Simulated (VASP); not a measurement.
# HgPt (P4/mmm) in VASP: a series of runs, part 2 of 2

VASP 6.6.1. Earlier steps stand in the parts before.

### Step 3. Single point, r2SCAN

This run uses another cell than the first one, of 17.25 Å³/atom.

The input, POSCAR:

```
HgPt
1.0
    2.9815439100      0.0000000000      0.0000000000
    0.0000000000      2.9815439100      0.0000000000
    0.0000000000      0.0000000000      3.8805803300
Hg Pt
1 1
Direct
    0.0000000000      0.0000000000      0.0000000000
    0.5000000000      0.5000000000      0.5000000000
```

The input, INCAR.step1:

```
SYSTEM = HgPt
PREC = Accurate ; ENCUT = 520
ISMEAR = -1 ; SIGMA = 0.1
LREAL = .FALSE. ; LASPH = .TRUE.
NELM = 100 ; NBANDS = 18
GGA = PE ; ALGO = Normal
EDIFF = 1E-4 ; LWAVE = .TRUE.
LCHARG = .FALSE.
```

The input, INCAR.step2:

```
SYSTEM = HgPt
PREC = Accurate ; ENCUT = 520
EDIFF = 1E-7 ; ISMEAR = -1
SIGMA = 0.1 ; LREAL = .FALSE.
LASPH = .TRUE. ; NELM = 100
ALGO = Normal ; ISIF = 2
LWAVE = .FALSE. ; LCHARG = .TRUE.
METAGGA = R2SCAN ; LMIXTAU = .TRUE.
LELF = .TRUE. ; LVHAR = .TRUE.
NBANDS = 18 ; ISTART = 1
```

The input, KPOINTS:

```
regular mesh
0
G
  11 11 9
  0 0 0
```

Potentials or basis: VASP PAW PBE potentials, release 64 (Hg, Pt).

Command:

```console
cat potpaw_PBE.64/Hg/POTCAR potpaw_PBE.64/Pt/POTCAR > POTCAR
cp INCAR.step1 INCAR
mpirun -np 1 vasp_std > vasp.out
cp INCAR.step2 INCAR
mpirun -np 1 vasp_std > vasp.out
```

OUTCAR:

```text
SYSTEM = HgPt
   PREC = Accurate
   ENCUT = 520
   EDIFF = 1E-7
   ISMEAR = -1
   LREAL = .FALSE.
   LASPH = .TRUE.
   NELM = 100
   ISIF = 2
   METAGGA = R2SCAN
   ISTART = 1

 ion  position               nearest neighbor table
   1  0.000  0.000  0.000-   2 2.87   2 2.87   2 2.87   2 2.87   2 2.87   2 2.87   2 2.87   2 2.87

   2  0.500  0.500  0.500-   1 2.87   1 2.87   1 2.87   1 2.87   1 2.87   1 2.87   1 2.87   1 2.87

  LATTYP: Found a simple tetragonal cell.
 ALAT       =     2.9815439100
 C/A-ratio  =     1.3015338520

  Lattice vectors:

 A1 = (   2.9815439100,   0.0000000000,   0.0000000000)
 A2 = (   0.0000000000,   2.9815439100,   0.0000000000)
 A3 = (   0.0000000000,   0.0000000000,   3.8805803300)

Analysis of symmetry for initial positions (statically):
=====================================================================
 Subroutine PRICEL returns:
 Original cell was already a primitive cell.

 Routine SETGRP: Setting up the symmetry group for a
 simple tetragonal supercell.

 Subroutine GETGRP returns: Found 16 space group operations
 (whereof 16 operations were pure point group operations)
 out of a pool of 16 trial point group operations.

The static configuration has the point symmetry D_4h.

Analysis of symmetry for dynamics (positions and initial velocities):
=====================================================================
 Subroutine PRICEL returns:
 Original cell was already a primitive cell.

 Routine SETGRP: Setting up the symmetry group for a
 simple tetragonal supercell.

 Subroutine GETGRP returns: Found 16 space group operations
 (whereof 16 operations were pure point group operations)
 out of a pool of 16 trial point group operations.

The dynamic configuration has the point symmetry D_4h.

 Subroutine INISYM returns: Found 16 space group operations
 (whereof 16 operations are pure point group operations),
 and found     1 'primitive' translations

----------------------------------------------------------------------------------------

                                     Primitive cell

  volume of cell :      34.4968

  direct lattice vectors                    reciprocal lattice vectors
     2.981543910  0.000000000  0.000000000     0.335396704  0.000000000  0.000000000
     0.000000000  2.981543910  0.000000000     0.000000000  0.335396704  0.000000000
     0.000000000  0.000000000  3.880580330     0.000000000  0.000000000  0.257693416

  length of vectors
     2.981543910  2.981543910  3.880580330     0.335396704  0.335396704  0.257693416

  position of ions in fractional coordinates (direct lattice)
     0.000000000  0.000000000  0.000000000
     0.500000000  0.500000000  0.500000000

  ion indices of the primitive-cell ions
   primitive index   ion index
                 1           1
                 2           2

----------------------------------------------------------------------------------------

 KPOINTS: regular mesh

Automatic generation of k-mesh.
 Grid dimensions read from file:
 generate k-points for:   11   11    9

 Generating k-lattice:

  Cartesian coordinates                     Fractional coordinates (reciprocal lattice)
     0.030490609  0.000000000  0.000000000     0.090909091  0.000000000  0.000000000
     0.000000000  0.030490609  0.000000000     0.000000000  0.090909091  0.000000000
     0.000000000  0.000000000  0.028632602     0.000000000  0.000000000  0.111111111

  Length of vectors
     0.030490609  0.030490609  0.028632602

  Shift w.r.t. Gamma in fractional coordinates (k-lattice)
     0.000000000  0.000000000  0.000000000

 Subroutine IBZKPT returns following result:
 ===========================================

 Found    105 irreducible k-points:

 Following reciprocal coordinates:
            Coordinates               Weight
  0.000000  0.000000  0.000000      1.000000
  0.090909  0.000000  0.000000      4.000000
  0.181818  0.000000  0.000000      4.000000
  0.272727  0.000000  0.000000      4.000000
  0.363636  0.000000  0.000000      4.000000
  0.454545  0.000000  0.000000      4.000000
[... 16 lines left out ...]
  0.090909  0.000000  0.111111      8.000000
  0.181818  0.000000  0.111111      8.000000
 [... further k-points ...]
   k-points           NKPTS =    105   k-points in BZ     NKDIM =    105   number of bands    NBANDS=     18
   number of dos      NEDOS =    301   number of ions     NIONS =      2
   total plane-waves  NPLWV =  17280
   dimension x,y,z NGX =    24 NGY =   24 NGZ =   30
   dimension x,y,z NGXF=    48 NGYF=   48 NGZF=   60
   ions per type =               1   1
   NGX,Y,Z   is equivalent  to a cutoff of  13.38, 13.38, 12.85 a.u.
   NGXF,Y,Z  is equivalent  to a cutoff of  26.76, 26.76, 25.70 a.u.
 SYSTEM =  HgPt
   PREC   = accura    normal or accurate (medium, high low for compatibility)
   ISTART =      1    job   : 0-new  1-cont  2-samecut
   ICHARG =      0    charge: 1-file 2-atom 10-const
   ISPIN  =      1    spin polarized calculation?
   LNONCOLLINEAR =      F non collinear calculations
   LSORBIT =      F    spin-orbit coupling
   LASPH  =      T    aspherical Exc in radial PAW
   ENCUT  =  520.0 eV  38.22 Ry    6.18 a.u.   5.54  5.54  7.22*2*pi/ulx,y,z
   NELM   =    100;   NELMIN=  2; NELMDL=  0     # of ELM steps
   EDIFF  = 0.1E-06   stopping-criterion for ELM
   LREAL  =      F    real-space projection
   EDIFFG = 0.1E-05   stopping-criterion for IOM
   NSW    =      0    number of steps for IOM
   IBRION =     -1    ionic relax: 0-MD 1-quasi-New 2-CG
   NFREE  =      0    steps in history (QN), initial steepest desc. (CG)
   ISIF   =      2    stress and relaxation
   ISYM   =      2    0-nonsym 1-usesym 2-fastsym
   POTIM  = 0.5000    time-step for ionic-motion
   TEBEG  =    0.0;   TEEND  =   0.0 temperature during run
   PSTRESS=    0.0 pullay stress
   NELECT =      22.0000    total number of electrons
   NUPDOWN=      -1.0000    fix difference up-down
   EMIN   =  10.00;   EMAX   =-10.00  energy-range for DOS
   EFERMI =   0.00;   METHOD = LEGACY
   ISMEAR =    -1;   SIGMA  =   0.10  broadening in eV -4-tet -1-fermi 0-gaus
   EFERMI_NEDOS =   21; number of points for ismear=-14 and -15
   IALGO  =     38    algorithm
   IMIX   =      4    mixing-type and parameters
     AMIX     =   0.40;   BMIX     =  1.00
     AMIX_MAG =   1.60;   BMIX_MAG =  1.00
  volume/ion in A,a.u.               =      17.25       116.40
  Fermi-wavevector in a.u.,A,eV,Ry     =   1.409146  2.662900 27.016990  1.985693
  Thomas-Fermi vector in A             =   2.531232
   LORBIT       =      0    0 simple, 1 ext, 2 COOP (PROOUT), +10 PAW based schemes
   METAGGA = R2SCAN    functional components
   LHFCALC =     F    Hartree Fock is set to
   AEXX    =    0.0000 exact exchange contribution
   IVDW    =     0    specifies the selected vdW correction
   LEPSILON=     F    determine dielectric tensor
   LRPA    =     F    only Hartree local field effects (RPA)
 non-spin polarized calculation
  energy-cutoff  :      520.00
  volume of cell :       34.50
 maximum number of plane-waves:       950
 NGX is ok and might be reduce to    24
   NGX = 11   NGY = 11   NGZ = 15

 number of electron      21.9999998 magnetization

 Free energy of the ion-electron system (eV)
  ---------------------------------------------------
  ext. energy  EPLUGINS =         0.00000000
  ---------------------------------------------------
  free energy    TOTEN  =      -100.81030732 eV

  energy without entropy =     -100.79457697  energy(sigma->0) =     -100.80244214

 E-fermi :   7.0552     XC(G=0): -13.6120

 val. band max:        7.0033758931   @ k =   0.4545   0.2727   0.2222
 cond. band min:       7.0994668262   @ k =   0.4545   0.0909   0.4444
 fundamental gap:      0.0960909330
 Fermi energy:         7.0552496737

 k-point     1 :       0.0000    0.0000    0.0000
  band No.  band energies     occupation
      1      -3.6685      2.00000
      2      -2.0469      2.00000
      3      -1.7895      2.00000
      4      -0.3284      2.00000
      5      -0.3284      2.00000
      6       0.2750      2.00000
[... 10 lines left out ...]
     17      23.5241      0.00000
     18      25.4727      0.00000

 k-point     2 :       0.0909    0.0000    0.0000
  band No.  band energies     occupation
      1      -3.4812      2.00000
      2      -1.9664      2.00000
      3      -1.7049      2.00000
      4      -0.3939      2.00000
      5      -0.2993      2.00000
      6       0.2178      2.00000
[... 10 lines left out ...]
     17      23.9607      0.00000
     18      25.1038      0.00000
[... 442 lines left out ...]
 k-point    24 :       0.1818    0.0000    0.1111
  band No.  band energies     occupation
      1      -2.8351      2.00000
      2      -1.7391      2.00000
      3      -1.3717      2.00000
      4      -0.5379      2.00000
      5      -0.2283      2.00000
      6       0.0770      2.00000
[... 10 lines left out ...]
     17      23.5802      0.00000
     18      24.1003      0.00000

 [... further k-points ...]
[... 5 lines left out ...]
  --------------------------------------------------------------------------------------
  -------------------------------------------------------------------------------------
  Total        1.0746198      1.0746198      1.1569664      0.0000000     -0.0000000      0.0000000
  in kB       49.9098580     49.9098580     53.7343789      0.0000000     -0.0000000      0.0000000
  external PRESSURE =      51.1846983 kB  Pullay stress =       0.0000000 kB

 VOLUME and BASIS-vectors are now :
 -----------------------------------------------------------------------------
  energy-cutoff  :      520.00
  volume of cell :       34.50
      direct lattice vectors                 reciprocal lattice vectors
     2.981543910  0.000000000  0.000000000     0.335396704  0.000000000  0.000000000
     0.000000000  2.981543910  0.000000000     0.000000000  0.335396704  0.000000000
     0.000000000  0.000000000  3.880580330     0.000000000  0.000000000  0.257693416

 POSITION                                       TOTAL-FORCE (eV/Angst)
 -----------------------------------------------------------------------------------
      0.00000      0.00000      0.00000         0.000000      0.000000      0.000000
      1.49077      1.49077      1.94029         0.000000      0.000000      0.000000
 -----------------------------------------------------------------------------------
    total drift:                                0.000000      0.000000     -0.000000

  FREE ENERGIE OF THE ION-ELECTRON SYSTEM (eV)
  ---------------------------------------------------
  free  energy   TOTEN  =      -100.8103073150 eV

  energy  without entropy=     -100.7945769746  energy(sigma->0) =     -100.80244214
```

Wall time 62 s (1 thread of Intel Xeon 6975P-C (Granite Rapids), shared host); peak memory 0.2 GiB.

Results:

```
Free energy            : -100.8103 eV
Pressure               : 5.1 GPa
Band gap on the k mesh : zero (bands 11 and 12 overlap by 3.40 eV)
```

Caveat: the cell stands under pressure; the PAW data sets were made with another functional, which shifts forces and pressure a little; spin-orbit coupling is left out, which moves the levels of the heavy elements.

### Step 4. Single point, r2SCAN

This run uses another cell than the first one, of 17.60 Å³/atom.

The input, POSCAR:

```
HgPt
1.0
    3.0016900854      0.0000000000      0.0000000000
    0.0000000000      3.0016900854      0.0000000000
    0.0000000000      0.0000000000      3.9068012635
Hg Pt
1 1
Direct
    0.0000000000      0.0000000000      0.0000000000
    0.5000000000      0.5000000000      0.5000000000
```

The input, INCAR.step1:

```
SYSTEM = HgPt
  ALGO = Normal
  EDIFF = 1E-4
  ENCUT = 520
  GGA = PE
  ISMEAR = -1
  LASPH = .True.
  LCHARG = .False.
  LREAL = .False.
  LWAVE = .True.
  NBANDS = 18
  NELM = 60
  PREC = Accurate
  SIGMA = 0.1
```

The input, INCAR.step2:

```
SYSTEM = HgPt
  ALGO = Normal
  EDIFF = 1E-6
  ENCUT = 520
  ISIF = 2
  ISMEAR = -1
  ISTART = 1
  LASPH = .True.
  LCHARG = .True.
  LELF = .True.
  LMIXTAU = .True.
  LREAL = .False.
  LVHAR = .True.
  LWAVE = .False.
  METAGGA = R2SCAN
  NBANDS = 18
  NELM = 60
  PREC = Accurate
  SIGMA = 0.1
```

The input, KPOINTS:

```
k-points
0
Gamma
  11 11 8
  0 0 0
```

Command:

```console
cat potpaw_PBE.64/Hg/POTCAR potpaw_PBE.64/Pt/POTCAR > POTCAR
cp INCAR.step1 INCAR
mpirun -np 1 vasp_std > vasp.out
cp INCAR.step2 INCAR
mpirun -np 1 vasp_std > vasp.out
```

Run time: 54 s. Hardware: 1 thread of Intel Xeon 6975P-C (Granite Rapids), shared host; peak memory 0.2 GiB.

Results (log left out):

```yaml
Free_energy: -100.8222 eV
Pressure: 1.5 GPa
Band_gap_on_the_k_mesh: zero (bands 11 and 12 overlap by 3.39 eV)
```

Stress tensor (GPa, compression positive):
```
1.43 0.00 0.00
0.00 1.43 0.00
0.00 0.00 1.78
```

Levels at points of the mesh, in eV from the Fermi level:
```
           k point  band 9  band 10  band 11  band 12  band 13  band 14
(0.00, 0.00, 0.00)   -1.25    -1.25    -0.98     1.65     6.51     8.88
(0.00, 0.00, 0.50)   -2.43    -2.19    -2.19    -1.12    13.94    13.94
```

Caveat: the PAW data sets were made with another functional, which shifts forces and pressure a little; spin-orbit coupling is left out, which moves the levels of the heavy elements.

### Step 5. Single point, r2SCAN

This run uses another cell than the first one, of 17.60 Å³/atom.

The input, POSCAR:

```
HgPt
1.0
    3.0016900900      0.0000000000      0.0000000000
    0.0000000000      3.0016900900      0.0000000000
    0.0000000000      0.0000000000      3.9068012600
Hg Pt
1 1
Direct
    0.0000000000      0.0000000000      0.0000000000
    0.5000000000      0.5000000000      0.5000000000
```

The input, INCAR.step1:

```
  PREC = Accurate
  ENCUT = 520
  ISMEAR = -1
  SIGMA = 0.1
  LREAL = F
  LASPH = T
  NELM = 80
  NBANDS = 18
  GGA = PE
  ALGO = Normal
  EDIFF = 1E-4
  LWAVE = T
  LCHARG = F
```

The input, INCAR.step2:

```
  PREC = Accurate
  ENCUT = 520
  EDIFF = 1E-6
  ISMEAR = -1
  SIGMA = 0.1
  LREAL = F
  LASPH = T
  NELM = 80
  ALGO = Normal
  ISIF = 2
  LWAVE = F
  LCHARG = F
  METAGGA = R2SCAN
  LMIXTAU = T
  NBANDS = 18
  ISTART = 1
```

The input, KPOINTS:

```
regular mesh
0
Gamma
  11 11 9
```

Command:

```console
cat potpaw_PBE.64/Hg/POTCAR potpaw_PBE.64/Pt/POTCAR > POTCAR
cp INCAR.step1 INCAR
mpirun -np 1 vasp_std > vasp.out
cp INCAR.step2 INCAR
mpirun -np 1 vasp_std > vasp.out
```

Run time: 54 s. Hardware: 1 thread of Intel Xeon 6975P-C (Granite Rapids), shared host; peak memory 0.2 GiB.

It converged, with:

```yaml
Free_energy: -100.8250 eV
Pressure: 1.5 GPa
Band_gap_on_the_k_mesh: zero (bands 11 and 12 overlap by 3.29 eV)
```

Stress tensor (GPa, compression positive):
```
1.38 0.00 0.00
0.00 1.38 0.00
0.00 0.00 1.69
```

Levels at points of the mesh, in eV from the Fermi level:
| k point | band 9 | band 10 | band 11 | band 12 | band 13 | band 14 |
| --- | --- | --- | --- | --- | --- | --- |
| (0.00, 0.00, 0.00) | -1.25 | -1.25 | -0.97 | 1.66 | 6.52 | 8.89 |

Caveat: the PAW data sets were made with another functional, which shifts forces and pressure a little; spin-orbit coupling is left out, which moves the levels of the heavy elements.

### Step 6. Single point, r2SCAN

This run uses another cell than the first one, of 17.95 Å³/atom.

The input, POSCAR:

```
HgPt
1.0
    3.0215694100      0.0000000000      0.0000000000
    0.0000000000      3.0215694100      0.0000000000
    0.0000000000      0.0000000000      3.9326748700
Hg Pt
1 1
Direct
    0.0000000000      0.0000000000      0.0000000000
    0.5000000000      0.5000000000      0.5000000000
```

The input, INCAR.step1:

```
SYSTEM = HgPt
  ALGO = Normal
  EDIFF = 1E-4
  ENCUT = 520
  GGA = PE
  ISMEAR = -1
  LASPH = .True.
  LCHARG = .False.
  LREAL = .False.
  LWAVE = .True.
  NBANDS = 18
  NELM = 60
  PREC = Accurate
  SIGMA = 0.1
```

The input, INCAR.step2:

```
SYSTEM = HgPt
  ALGO = Normal
  EDIFF = 1E-6
  ENCUT = 520
  ISIF = 2
  ISMEAR = -1
  ISTART = 1
  LASPH = .True.
  LCHARG = .False.
  LMIXTAU = .True.
  LREAL = .False.
  LWAVE = .False.
  METAGGA = R2SCAN
  NBANDS = 18
  NELM = 60
  PREC = Accurate
  SIGMA = 0.1
```

The input, KPOINTS:

```
k-points
0
Gamma
  11 11 9
  0 0 0
```

Potentials or basis: VASP PAW PBE potentials, release 64 (Hg, Pt).

Command:

```console
cat potpaw_PBE.64/Hg/POTCAR potpaw_PBE.64/Pt/POTCAR > POTCAR
cp INCAR.step1 INCAR
mpirun -np 1 vasp_std > vasp.out
cp INCAR.step2 INCAR
mpirun -np 1 vasp_std > vasp.out
```

Run time: 54 s. Hardware: 1 thread of Intel Xeon 6975P-C (Granite Rapids), shared host; peak memory 0.2 GiB.

It converged, with:

| Item | Value |
| --- | --- |
| Free energy | -100.8246 eV |
| Pressure | -1.7 GPa |
| Band gap on the k mesh | zero (bands 11 and 12 overlap by 3.19 eV) |

Stress tensor (GPa, compression positive):
```
-1.80  0.00  0.00
 0.00 -1.80  0.00
 0.00  0.00 -1.54
```

Levels at points of the mesh, in eV from the Fermi level:
```
           k point  band 9  band 10  band 11  band 12  band 13  band 14
(0.00, 0.00, 0.00)   -1.23    -1.23    -0.95     1.70     6.33     8.83
```

Caveat: the PAW data sets were made with another functional, which shifts forces and pressure a little; spin-orbit coupling is left out, which moves the levels of the heavy elements.

### Step 7. Overview

```tsv
cell	k mesh	gap on the mesh (eV)	pressure (GPa)
a = 2.961, b = 2.961, c = 3.854 Å, 2 atoms	11 × 11 × 9	none	9.3
a = 2.982, b = 2.982, c = 3.881 Å, 2 atoms	11 × 11 × 9	none	5.1
a = 3.002, b = 3.002, c = 3.907 Å, 2 atoms	11 × 11 × 8	none	1.5
a = 3.002, b = 3.002, c = 3.907 Å, 2 atoms	11 × 11 × 9	none	1.5
a = 3.022, b = 3.022, c = 3.933 Å, 2 atoms	11 × 11 × 9	none	-1.7
```

Alike in all rows: task single point; level r2SCAN; potentials or basis VASP PAW PBE potentials, release 64 (Hg, Pt); no spin polarisation; cutoff (eV) 520; smearing fermi-dirac 0.1 eV.

Caveats: the PAW data sets were made with another functional, which shifts forces and pressure a little; spin-orbit coupling is left out, which moves the levels of the heavy elements; the cell stands under pressure (at least some runs).

Total energies depend on the potentials used, so only differences within one code and one set of settings carry meaning.

The gap in the log of VASP goes by the Fermi energy; the results here count the filled bands.